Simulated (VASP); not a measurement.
# Si (Fd-3m) in VASP: a series of runs

The runs below take Si through single point, with PBE.

Program: VASP 6.6.1. These are calculated values, not measurements. Logs are shortened: lines on timing, memory, paths and dates and some standing lists are left out, and cuts for length are marked.

**1. The cell of the first run**

It takes space group Fd-3m (No. 227, cubic). The conventional cell has a = 4.673 Å, b = 4.673 Å, c = 4.673 Å, α = 90.00°, β = 90.00°, γ = 90.00°. Si (site symmetry -43m) has 4 Si at 2.02 Å within 2.7 Å.

**2. Single point, PBE (C replaced by Si, lengths x 1.276, strained)**

Contents of INCAR:

```
SYSTEM = Si
PREC     = Accurate       ! precision mode
ENCUT    = 500            ! plane-wave cutoff, eV
EDIFF    = 1E-6           ! SCF threshold, eV
ISMEAR   = 0              ! smearing method
SIGMA    = 0.1            ! smearing width, eV
LREAL    = .False.        ! projectors in reciprocal space
LASPH    = .True.         ! aspherical terms in the spheres
NELM     = 120            ! most SCF steps
ALGO     = Normal         ! electronic algorithm
ISIF     = 2              ! what is computed and relaxed
LWAVE    = .False.        ! write WAVECAR
LCHARG   = .False.        ! write CHGCAR
GGA      = PE             ! functional
NBANDS   = 11             ! bands
GGA_COMPAT= .False.
```

Contents of KPOINTS:

```
regular mesh
0
Gamma
  6 6 6
  0 0 0
```

Contents of POSCAR:

```
Si
1.0
    0.0000000000      2.3364093435      2.3364093435
    2.3364093435      0.0000000000      2.3364093435
    2.3364093435      2.3364093435      0.0000000000
Si
2
Direct
    0.5000000000      0.5000000000      0.5000000000
    0.7500000000      0.7500000000      0.7500000000
```

Potentials or basis: VASP PAW PBE potentials, release 64 (Si).

The run is started by

```sh
cat potpaw_PBE.64/Si/POTCAR > POTCAR
mpirun -np 1 vasp_std > vasp.out
```

OUTCAR:

```text
SYSTEM = Si
   PREC = Accurate
   ENCUT = 500
   EDIFF = 1E-6
   ISMEAR = 0
   LREAL = .False.
   LASPH = .True.
   NELM = 120
   ISIF = 2
   GGA = PE

 ion  position               nearest neighbor table
   1  0.500  0.500  0.500-   2 2.02   2 2.02   2 2.02   2 2.02
   2  0.750  0.750  0.750-   1 2.02   1 2.02   1 2.02   1 2.02

  LATTYP: Found a face centered cubic cell.
 ALAT       =     4.6728186870

  Lattice vectors:

 A1 = (   0.0000000000,   2.3364093435,   2.3364093435)
 A2 = (   2.3364093435,   0.0000000000,   2.3364093435)
 A3 = (   2.3364093435,   2.3364093435,   0.0000000000)

Analysis of symmetry for initial positions (statically):
=====================================================================
 Subroutine PRICEL returns:
 Original cell was already a primitive cell.

 Routine SETGRP: Setting up the symmetry group for a
 face centered cubic supercell.

 Subroutine GETGRP returns: Found 48 space group operations
 (whereof 24 operations were pure point group operations)
 out of a pool of 48 trial point group operations.

The static configuration has the point symmetry T_d .
 The point group associated with its full space group is O_h .

Analysis of symmetry for dynamics (positions and initial velocities):
=====================================================================
 Subroutine PRICEL returns:
 Original cell was already a primitive cell.

 Routine SETGRP: Setting up the symmetry group for a
 face centered cubic supercell.

 Subroutine GETGRP returns: Found 48 space group operations
 (whereof 24 operations were pure point group operations)
 out of a pool of 48 trial point group operations.

The dynamic configuration has the point symmetry T_d .
 The point group associated with its full space group is O_h .

 Subroutine INISYM returns: Found 48 space group operations
 (whereof 24 operations are pure point group operations),
 and found     1 'primitive' translations

----------------------------------------------------------------------------------------

                                     Primitive cell

  volume of cell :      25.5080

  direct lattice vectors                    reciprocal lattice vectors
     0.000000000  2.336409344  2.336409344    -0.214003595  0.214003595  0.214003595
     2.336409344  0.000000000  2.336409344     0.214003595 -0.214003595  0.214003595
     2.336409344  2.336409344  0.000000000     0.214003595  0.214003595 -0.214003595

  length of vectors
     3.304181781  3.304181781  3.304181781     0.370665100  0.370665100  0.370665100

  position of ions in fractional coordinates (direct lattice)
     0.500000000  0.500000000  0.500000000
     0.750000000  0.750000000  0.750000000

  ion indices of the primitive-cell ions
   primitive index   ion index
                 1           1
                 2           2

----------------------------------------------------------------------------------------

 KPOINTS: regular mesh

Automatic generation of k-mesh.
 Grid dimensions read from file:
 generate k-points for:    6    6    6

 Generating k-lattice:

  Cartesian coordinates                     Fractional coordinates (reciprocal lattice)
    -0.035667266  0.035667266  0.035667266     0.166666667  0.000000000  0.000000000
     0.035667266 -0.035667266  0.035667266     0.000000000  0.166666667  0.000000000
     0.035667266  0.035667266 -0.035667266     0.000000000  0.000000000  0.166666667

  Length of vectors
     0.061777517  0.061777517  0.061777517

  Shift w.r.t. Gamma in fractional coordinates (k-lattice)
     0.000000000  0.000000000  0.000000000

 Subroutine IBZKPT returns following result:
 ===========================================

 Found     16 irreducible k-points:

 Following reciprocal coordinates:
            Coordinates               Weight
  0.000000  0.000000  0.000000      1.000000
  0.166667  0.000000  0.000000      8.000000
  0.333333  0.000000  0.000000      8.000000
  0.500000  0.000000  0.000000      4.000000
  0.166667  0.166667  0.000000      6.000000
  0.333333  0.166667  0.000000     24.000000
[... 8 lines left out ...]
 -0.333333  0.333333  0.166667     24.000000
 -0.333333  0.500000  0.166667     12.000000
   k-points           NKPTS =     16   k-points in BZ     NKDIM =     16   number of bands    NBANDS=     11
   number of dos      NEDOS =    301   number of ions     NIONS =      2
   total plane-waves  NPLWV =  13824
   dimension x,y,z NGX =    24 NGY =   24 NGZ =   24
   dimension x,y,z NGXF=    48 NGYF=   48 NGZF=   48
   ions per type =               2
   NGX,Y,Z   is equivalent  to a cutoff of  12.08, 12.08, 12.08 a.u.
   NGXF,Y,Z  is equivalent  to a cutoff of  24.15, 24.15, 24.15 a.u.
 SYSTEM =  Si
   PREC   = accura    normal or accurate (medium, high low for compatibility)
   ISTART =      0    job   : 0-new  1-cont  2-samecut
   ICHARG =      2    charge: 1-file 2-atom 10-const
   ISPIN  =      1    spin polarized calculation?
   LNONCOLLINEAR =      F non collinear calculations
   LSORBIT =      F    spin-orbit coupling
   LASPH  =      T    aspherical Exc in radial PAW
   ENCUT  =  500.0 eV  36.75 Ry    6.06 a.u.   6.02  6.02  6.02*2*pi/ulx,y,z
   NELM   =    120;   NELMIN=  2; NELMDL= -5     # of ELM steps
   EDIFF  = 0.1E-05   stopping-criterion for ELM
   LREAL  =      F    real-space projection
   EDIFFG = 0.1E-04   stopping-criterion for IOM
   NSW    =      0    number of steps for IOM
   IBRION =     -1    ionic relax: 0-MD 1-quasi-New 2-CG
   NFREE  =      0    steps in history (QN), initial steepest desc. (CG)
   ISIF   =      2    stress and relaxation
   ISYM   =      2    0-nonsym 1-usesym 2-fastsym
   POTIM  = 0.5000    time-step for ionic-motion
   TEBEG  =    0.0;   TEEND  =   0.0 temperature during run
   PSTRESS=    0.0 pullay stress
   NELECT =       8.0000    total number of electrons
   NUPDOWN=      -1.0000    fix difference up-down
   EMIN   =  10.00;   EMAX   =-10.00  energy-range for DOS
   EFERMI =   0.00;   METHOD = LEGACY
   ISMEAR =     0;   SIGMA  =   0.10  broadening in eV -4-tet -1-fermi 0-gaus
   EFERMI_NEDOS =   21; number of points for ismear=-14 and -15
   IALGO  =     38    algorithm
   IMIX   =      4    mixing-type and parameters
     AMIX     =   0.40;   BMIX     =  1.00
     AMIX_MAG =   1.60;   BMIX_MAG =  1.00
  volume/ion in A,a.u.               =      12.75        86.07
  Fermi-wavevector in a.u.,A,eV,Ry     =   1.112276  2.101897 16.832555  1.237158
  Thomas-Fermi vector in A             =   2.248848
   LORBIT       =      0    0 simple, 1 ext, 2 COOP (PROOUT), +10 PAW based schemes
   GGA     = PE    functional components
   LHFCALC =     F    Hartree Fock is set to
   AEXX    =    0.0000 exact exchange contribution
   IVDW    =     0    specifies the selected vdW correction
   LEPSILON=     F    determine dielectric tensor
   LRPA    =     F    only Hartree local field effects (RPA)
 non-spin polarized calculation
 Gauss-broadening in eV      SIGMA  =   0.10
  energy-cutoff  :      500.00
  volume of cell :       25.51
 maximum number of plane-waves:       656
   NGX = 13   NGY = 13   NGZ = 13

 number of electron       8.0000000 magnetization

 Free energy of the ion-electron system (eV)
  ---------------------------------------------------
  ext. energy  EPLUGINS =         0.00000000
  ---------------------------------------------------
  free energy    TOTEN  =        -7.29224501 eV

  energy without entropy =       -7.28915612  energy(sigma->0) =       -7.29070057

 E-fermi :  10.8914     XC(G=0): -11.2834

 val. band max:       10.8518642562   @ k =   0.5000   0.5000   0.0000
 cond. band min:      11.2425969652   @ k =   0.3333   0.3333   0.0000
 fundamental gap:      0.3907327091
 Fermi energy:        10.8913500035

 k-point     1 :       0.0000    0.0000    0.0000
  band No.  band energies     occupation
      1      -4.2756      2.00000
      2      11.4408      0.00000
      3      11.4408      0.00000
      4      11.4408      0.00000
      5      14.0478      0.00000
      6      14.0478      0.00000
      7      14.0478      0.00000
      8      19.1817      0.00000
      9      19.1817      0.00000
     10      20.5099      0.00000
     11      21.5921      0.00000

 k-point     2 :       0.1667    0.0000    0.0000
  band No.  band energies     occupation
      1      -3.7523      2.00000
      2       8.3666      2.00000
      3      10.7739      1.90326
      4      10.7739      1.90326
      5      14.7866      0.00000
      6      14.9802      0.00000
      7      14.9802      0.00000
      8      18.3007      0.00000
      9      18.3007      0.00000
     10      21.1958      0.00000
     11      23.0202      0.00000

 k-point     3 :       0.3333    0.0000    0.0000
  band No.  band energies     occupation
      1      -2.2328      2.00000
      2       4.3003      2.00000
      3      10.0894      2.00000
      4      10.0894      2.00000
      5      14.6651      0.00000
      6      14.6798      0.00000
      7      14.6798      0.00000
      8      20.0551      0.00000
      9      20.0551      0.00000
     10      20.1832      0.00000
     11      25.4774      0.00000

 k-point     4 :       0.5000    0.0000    0.0000
  band No.  band energies     occupation
      1      -0.5212      2.00000
      2       1.6813      2.00000
      3       9.8724      2.00000
      4       9.8724      2.00000
      5      14.1731      0.00000
      6      14.1731      0.00000
      7      14.5552      0.00000
      8      19.5393      0.00000
      9      23.1057      0.00000
     10      23.1057      0.00000
     11      25.8397      0.00000
[... 127 lines left out ...]
 k-point    14 :       0.5000    0.3333    0.1667
  band No.  band energies     occupation
      1      -0.8930      2.00000
      2       4.7936      2.00000
      3       5.9349      2.00000
      4       7.8492      2.00000
      5      14.3246      0.00000
      6      14.5307      0.00000
      7      16.6941      0.00000
      8      20.1348      0.00000
      9      22.6522      0.00000
     10      24.2215      0.00000
     11      26.7587      0.00000

 k-point    15 :      -0.3333    0.3333    0.1667
  band No.  band energies     occupation
      1       0.8123      2.00000
      2       2.6900      2.00000
      3       5.5225      2.00000
      4       7.0103      2.00000
      5      14.3695      0.00000
      6      15.4943      0.00000
      7      18.0531      0.00000
      8      19.5469      0.00000
      9      21.4820      0.00000
     10      24.9180      0.00000
     11      27.3605      0.00000

 k-point    16 :      -0.3333    0.5000    0.1667
  band No.  band energies     occupation
      1       2.1153      2.00000
      2       2.1153      2.00000
      3       5.6375      2.00000
      4       5.6375      2.00000
      5      13.8605      0.00000
      6      13.8605      0.00000
      7      19.6425      0.00000
      8      19.6425      0.00000
      9      24.8191      0.00000
     10      24.8191      0.00000
     11      28.5823      0.00000

------------------------ aborting loop because EDIFF is reached ----------------------------------------

  FORCE on cell =-STRESS in cart. coord.  units (eV):
  Direction    XX          YY          ZZ          XY          YZ          ZX
  --------------------------------------------------------------------------------------
  -------------------------------------------------------------------------------------
  Total       17.1942213     17.1942213     17.1942213     -0.0000000      0.0000000     -0.0000000
  in kB     1079.9814510   1079.9814510   1079.9814510     -0.0000000      0.0000000     -0.0000000
  external PRESSURE =    1079.9814510 kB  Pullay stress =       0.0000000 kB

 VOLUME and BASIS-vectors are now :
 -----------------------------------------------------------------------------
  energy-cutoff  :      500.00
  volume of cell :       25.51
      direct lattice vectors                 reciprocal lattice vectors
     0.000000000  2.336409344  2.336409344    -0.214003595  0.214003595  0.214003595
     2.336409344  0.000000000  2.336409344     0.214003595 -0.214003595  0.214003595
     2.336409344  2.336409344  0.000000000     0.214003595  0.214003595 -0.214003595

 POSITION                                       TOTAL-FORCE (eV/Angst)
 -----------------------------------------------------------------------------------
      2.33641      2.33641      2.33641         0.000000      0.000000      0.000000
      3.50461      3.50461      3.50461        -0.000000     -0.000000     -0.000000
 -----------------------------------------------------------------------------------
    total drift:                                0.000000      0.000000      0.000000

  FREE ENERGIE OF THE ION-ELECTRON SYSTEM (eV)
  ---------------------------------------------------
  free  energy   TOTEN  =        -7.2922450137 eV

  energy  without entropy=       -7.2891561209  energy(sigma->0) =       -7.29070057
```

It took 3.2 s on 1 thread of Intel Xeon Platinum 8375C at 2.90GHz (Ice Lake), shared host; peak memory 0.13 GiB.

Results:

- Free energy: -7.2922 eV
- Pressure: 108.0 GPa
- Band gap on the k mesh: zero (band 4 reaches 11.44 eV, above the bottom of band 5 at 10.85 eV)

Caveat: the k points lie up to 0.39 Å⁻¹ apart; the cell differs from its parent crystal (C replaced by Si, lengths x 1.276, strained).

**3. Single point, PBE (C replaced by Si, lengths x 1.276, strained)**

Contents of INCAR:

```
PREC = Accurate ; ENCUT = 500
EDIFF = 1E-6 ; ISMEAR = 0
SIGMA = 0.1 ; LREAL = False
LASPH = True ; NELM = 120
ALGO = Normal ; ISIF = 2
LWAVE = False ; LCHARG = False
GGA = PE ; NBANDS = 11
GGA_COMPAT = False
```

Contents of KPOINTS:

```
regular mesh
0
Gamma
  8 8 8
```

Contents of POSCAR:

```
Si
1.0
    0.0000000000      2.2041859556      2.2041859556
    2.2041859556      0.0000000000      2.2041859556
    2.2041859556      2.2041859556      0.0000000000
Si
2
Direct
    0.5000000000      0.5000000000      0.5000000000
    0.7500000000      0.7500000000      0.7500000000
```

Potentials or basis: VASP PAW PBE potentials, release 64 (Si).

The run is started by

```sh
cat potpaw_PBE.64/Si/POTCAR > POTCAR
mpirun -np 1 vasp_std > vasp.out
```

Run time: 4.2 s. Hardware: 1 thread of Intel Xeon Platinum 8375C at 2.90GHz (Ice Lake), shared host; peak memory 0.13 GiB.

It converged, with:

```
Free energy            : -3.5264 eV
Pressure               : 201.5 GPa
Band gap on the k mesh : zero (band 4 reaches 14.23 eV, above the bottom of band 5 at 12.97 eV)
```

Levels at points of the mesh, in eV from the Fermi level:
| k point | band 1 | band 2 | band 3 | band 4 | band 5 | band 6 | band 7 | band 8 | band 9 |
| --- | --- | --- | --- | --- | --- | --- | --- | --- | --- |
| (0.00, 0.00, 0.00) | -16.66 | 0.87 | 0.87 | 0.87 | 3.43 | 3.43 | 3.43 | 8.49 | 8.49 |
| (0.50, 0.00, 0.00) | -12.18 | -10.32 | -0.80 | -0.80 | 3.15 | 3.15 | 4.58 | 9.06 | 12.93 |
| (0.50, 0.50, 0.00) | -9.76 | -9.76 | -3.93 | -3.93 | -0.40 | -0.40 | 13.91 | 13.91 | 15.88 |

Caveat: the cell differs from its parent crystal (C replaced by Si, lengths x 1.276, strained).
